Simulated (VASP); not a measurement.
# Cu2Te (P6/mmm) in VASP: single point with r2SCAN

Aim: the single point of Cu2Te with r2SCAN.

All numbers are computed with VASP 6.6.1; they aren't measurements. Logs are shortened: lines on timing, memory, paths and dates and some standing lists are left out, and cuts for length are marked.

### 1 The cell of the first run

Symmetry: P6/mmm, No. 191, hexagonal system. Conventional cell: a = 4.265 Å, b = 4.265 Å, c = 8.824 Å, α = 90.00°, β = 90.00°, γ = 120.00°. Cu (site symmetry 3m) has 4 Cu at 2.46 to 2.56 Å and 3 Te at 2.65 Å within 3.3 Å. Within 3.5 Å of Te (site symmetry 6mm) lie 6 Cu at 2.65 Å.

### 2 Single point, r2SCAN

POSCAR reads:

```
Cu2Te
1.0
    4.2645026002      0.0000000000      0.0000000000
   -2.1322513001      3.6931675863      0.0000000000
    0.0000000000      0.0000000000      8.8236992437
Cu Te
4 2
Direct
    0.6666666667      0.3333333333      0.1448494127
    0.3333333333      0.6666666667      0.1448494127
    0.3333333333      0.6666666667      0.8551505873
    0.6666666667      0.3333333333      0.8551505873
    0.0000000000      0.0000000000      0.2549774136
    0.0000000000      0.0000000000      0.7450225864
```

INCAR.step1 reads:

```
SYSTEM = Cu2Te
  PREC = Accurate
  ENCUT = 520
  ISMEAR = 0
  SIGMA = 0.1
  LREAL = .False.
  LASPH = .True.
  NELM = 80
  NBANDS = 37
  GGA = PE
  ALGO = Normal
  EDIFF = 1E-4
  LWAVE = .True.
  LCHARG = .False.
```

INCAR.step2 reads:

```
SYSTEM = Cu2Te
  PREC = Accurate
  ENCUT = 520
  EDIFF = 1E-6
  ISMEAR = 0
  SIGMA = 0.1
  LREAL = .False.
  LASPH = .True.
  NELM = 80
  ALGO = Normal
  ISIF = 2
  LWAVE = .False.
  LCHARG = .True.
  METAGGA = R2SCAN
  LMIXTAU = .True.
  LELF = .True.
  LVHAR = .True.
  NBANDS = 37
  ISTART = 1
```

KPOINTS reads:

```
regular mesh
0
Gamma
  12 12 4
  0 0 0
```

Potentials or basis: VASP PAW PBE potentials, release 64 (Cu, Te).

Run with:

```console
$ cat potpaw_PBE.64/Cu/POTCAR potpaw_PBE.64/Te/POTCAR > POTCAR
$ cp INCAR.step1 INCAR
$ mpirun -np 1 vasp_std > vasp.out
$ cp INCAR.step2 INCAR
$ mpirun -np 1 vasp_std > vasp.out
```

OUTCAR:

```text
SYSTEM = Cu2Te
   PREC = Accurate
   ENCUT = 520
   EDIFF = 1E-6
   ISMEAR = 0
   LREAL = .False.
   LASPH = .True.
   NELM = 80
   ISIF = 2
   METAGGA = R2SCAN
   ISTART = 1

 ion  position               nearest neighbor table
   1  0.667  0.333  0.145-   2 2.46   2 2.46   2 2.46   4 2.56   5 2.65   5 2.65   5 2.65
   2  0.333  0.667  0.145-   1 2.46   1 2.46   1 2.46   3 2.56   5 2.65   5 2.65   5 2.65
   3  0.333  0.667  0.855-   4 2.46   4 2.46   4 2.46   2 2.56   6 2.65   6 2.65   6 2.65
   4  0.667  0.333  0.855-   3 2.46   3 2.46   3 2.46   1 2.56   6 2.65   6 2.65   6 2.65
   5  0.000  0.000  0.255-   1 2.65   2 2.65   1 2.65   2 2.65   1 2.65   2 2.65
   6  0.000  0.000  0.745-   3 2.65   4 2.65   4 2.65   3 2.65   4 2.65   3 2.65

  LATTYP: Found a hexagonal cell.
 ALAT       =     4.2645026002
 C/A-ratio  =     2.0691039661

  Lattice vectors:

 A1 = (   4.2645026002,   0.0000000000,   0.0000000000)
 A2 = (  -2.1322513001,   3.6931675863,   0.0000000000)
 A3 = (   0.0000000000,   0.0000000000,   8.8236992437)

Analysis of symmetry for initial positions (statically):
=====================================================================
 Subroutine PRICEL returns:
 Original cell was already a primitive cell.

 Routine SETGRP: Setting up the symmetry group for a
 hexagonal supercell.

 Subroutine GETGRP returns: Found 24 space group operations
 (whereof 24 operations were pure point group operations)
 out of a pool of 24 trial point group operations.

The static configuration has the point symmetry D_6h.

Analysis of symmetry for dynamics (positions and initial velocities):
=====================================================================
 Subroutine PRICEL returns:
 Original cell was already a primitive cell.

 Routine SETGRP: Setting up the symmetry group for a
 hexagonal supercell.

 Subroutine GETGRP returns: Found 24 space group operations
 (whereof 24 operations were pure point group operations)
 out of a pool of 24 trial point group operations.

The dynamic configuration has the point symmetry D_6h.

 Subroutine INISYM returns: Found 24 space group operations
 (whereof 24 operations are pure point group operations),
 and found     1 'primitive' translations

----------------------------------------------------------------------------------------

[... 101 lines left out ...]
   LREAL  =      F    real-space projection
   EDIFFG = 0.1E-04   stopping-criterion for IOM
   NSW    =      0    number of steps for IOM
   IBRION =     -1    ionic relax: 0-MD 1-quasi-New 2-CG
   NFREE  =      0    steps in history (QN), initial steepest desc. (CG)
   ISIF   =      2    stress and relaxation
   ISYM   =      2    0-nonsym 1-usesym 2-fastsym
   POTIM  = 0.5000    time-step for ionic-motion
   TEBEG  =    0.0;   TEEND  =   0.0 temperature during run
   PSTRESS=    0.0 pullay stress
   NELECT =      56.0000    total number of electrons
   NUPDOWN=      -1.0000    fix difference up-down
   EMIN   =  10.00;   EMAX   =-10.00  energy-range for DOS
   EFERMI =   0.00;   METHOD = LEGACY
   ISMEAR =     0;   SIGMA  =   0.10  broadening in eV -4-tet -1-fermi 0-gaus
   EFERMI_NEDOS =   21; number of points for ismear=-14 and -15
   IALGO  =     38    algorithm
   IMIX   =      4    mixing-type and parameters
     AMIX     =   0.40;   BMIX     =  1.00
     AMIX_MAG =   1.60;   BMIX_MAG =  1.00
  volume/ion in A,a.u.               =      23.16       156.30
  Fermi-wavevector in a.u.,A,eV,Ry     =   1.209200  2.285057 19.893958  1.462165
  Thomas-Fermi vector in A             =   2.344785
   LORBIT       =      0    0 simple, 1 ext, 2 COOP (PROOUT), +10 PAW based schemes
   METAGGA = R2SCAN    functional components
   LHFCALC =     F    Hartree Fock is set to
   AEXX    =    0.0000 exact exchange contribution
   IVDW    =     0    specifies the selected vdW correction
   LEPSILON=     F    determine dielectric tensor
   LRPA    =     F    only Hartree local field effects (RPA)
 non-spin polarized calculation
 Gauss-broadening in eV      SIGMA  =   0.10
  energy-cutoff  :      520.00
  volume of cell :      138.97
 maximum number of plane-waves:      3774
 NGX is ok and might be reduce to    32
   NGX = 15   NGY = 15   NGZ = 33

 number of electron      55.9999986 magnetization

 Free energy of the ion-electron system (eV)
  ---------------------------------------------------
  ext. energy  EPLUGINS =         0.00000000
  ---------------------------------------------------
  free energy    TOTEN  =       -93.69715536 eV

  energy without entropy =      -93.68701038  energy(sigma->0) =      -93.69208287

 E-fermi :   4.7905     XC(G=0):  -9.8394

 val. band max:        4.7810559064   @ k =   0.4167   0.1667   0.0000
 cond. band min:       4.8086863785   @ k =   0.0833   0.0000   0.0000
 fundamental gap:      0.0276304721
 Fermi energy:         4.7904718986

 k-point     1 :       0.0000    0.0000    0.0000
  band No.  band energies     occupation
      1      -8.3540      2.00000
      2      -8.0670      2.00000
      3      -0.9175      2.00000
      4       0.0178      2.00000
      5       0.0179      2.00000
      6       0.1553      2.00000
[... 949 lines left out ...]
     36      11.7052      0.00000
     37      11.8708      0.00000

 [... further k-points ...]

------------------------ aborting loop because EDIFF is reached ----------------------------------------

  FORCE on cell =-STRESS in cart. coord.  units (eV):
  Direction    XX          YY          ZZ          XY          YZ          ZX
  --------------------------------------------------------------------------------------
  -------------------------------------------------------------------------------------
  Total        0.2297406      0.2297406      0.1009030      0.0000000     -0.0000000      0.0000000
  in kB        2.6486851      2.6486851      1.1633129      0.0000000     -0.0000000      0.0000000
  external PRESSURE =       2.1535610 kB  Pullay stress =       0.0000000 kB

 VOLUME and BASIS-vectors are now :
 -----------------------------------------------------------------------------
  energy-cutoff  :      520.00
  volume of cell :      138.97
      direct lattice vectors                 reciprocal lattice vectors
     4.264502600  0.000000000  0.000000000     0.234493936  0.135385137  0.000000000
    -2.132251300  3.693167586  0.000000000     0.000000000  0.270770274  0.000000000
     0.000000000  0.000000000  8.823699244     0.000000000  0.000000000  0.113331152

 POSITION                                       TOTAL-FORCE (eV/Angst)
 -----------------------------------------------------------------------------------
      2.13225      1.23106      1.27811         0.000000      0.000000     -0.000896
     -0.00000      2.46211      1.27811        -0.000000      0.000000     -0.000896
     -0.00000      2.46211      7.54559        -0.000000     -0.000000      0.000896
      2.13225      1.23106      7.54559         0.000000      0.000000      0.000896
      0.00000      0.00000      2.24984        -0.000000     -0.000000      0.010900
      0.00000      0.00000      6.57386        -0.000000      0.000000     -0.010900
 -----------------------------------------------------------------------------------
    total drift:                               -0.000000      0.000000     -0.000000

  FREE ENERGIE OF THE ION-ELECTRON SYSTEM (eV)
  ---------------------------------------------------
  free  energy   TOTEN  =       -93.6971553644 eV

  energy  without entropy=      -93.6870103766  energy(sigma->0) =      -93.69208287
```

OUTCAR.step1:

```text
SYSTEM = Cu2Te
   PREC = Accurate
   ENCUT = 520
   ISMEAR = 0
   LREAL = .False.
   LASPH = .True.
[... 1198 lines left out ...]
      2.13225      1.23106      7.54559        -0.000000      0.000000      0.011121
      0.00000      0.00000      2.24984        -0.000000      0.000000      0.261039
      0.00000      0.00000      6.57386         0.000000     -0.000000     -0.261039
 -----------------------------------------------------------------------------------
    total drift:                               -0.000000      0.000000     -0.000000

  FREE ENERGIE OF THE ION-ELECTRON SYSTEM (eV)
  ---------------------------------------------------
  free  energy   TOTEN  =       -20.6652117652 eV

  energy  without entropy=      -20.6531623919  energy(sigma->0) =      -20.65918708
```

Run time: 14 min. Hardware: 1 thread of Intel Xeon Platinum 8488C (Sapphire Rapids), shared host; peak memory 0.44 GiB.

What came out:

- Free energy: -93.6972 eV
- Pressure: 0.2 GPa
- Largest force: 0.011 eV/Å
- Band gap on the k mesh: zero (bands 28 and 29 overlap by 0.73 eV)

Forces on the atoms (eV/Å):
```
Cu   0.000  0.000 -0.001
Cu   0.000  0.000 -0.001
Cu   0.000  0.000  0.001
Cu   0.000  0.000  0.001
Te   0.000  0.000  0.011
Te   0.000  0.000 -0.011
```

Stress tensor (GPa, compression positive):
```
0.26 0.00 0.00
0.00 0.26 0.00
0.00 0.00 0.12
```

Levels at points of the mesh, in eV from the Fermi level:
```csv
k point,band 26,band 27,band 28,band 29,band 30,band 31
"(0.00, 0.00, 0.00)",0.27,0.27,0.43,0.43,1.89,2.40
"(0.50, 0.00, 0.00)",-2.19,-1.51,-1.27,-0.30,1.34,2.39
"(0.00, 0.00, 0.50)",0.34,0.36,0.36,0.94,1.58,2.82
"(0.50, 0.00, 0.50)",-2.19,-1.70,-1.54,-0.06,1.59,2.16
```

Caveat: the PAW data sets were made with another functional, which shifts forces and pressure a little; spin-orbit coupling is left out, which moves the levels of the heavy elements.

The gap in the log of VASP goes by the Fermi energy; the results here count the filled bands.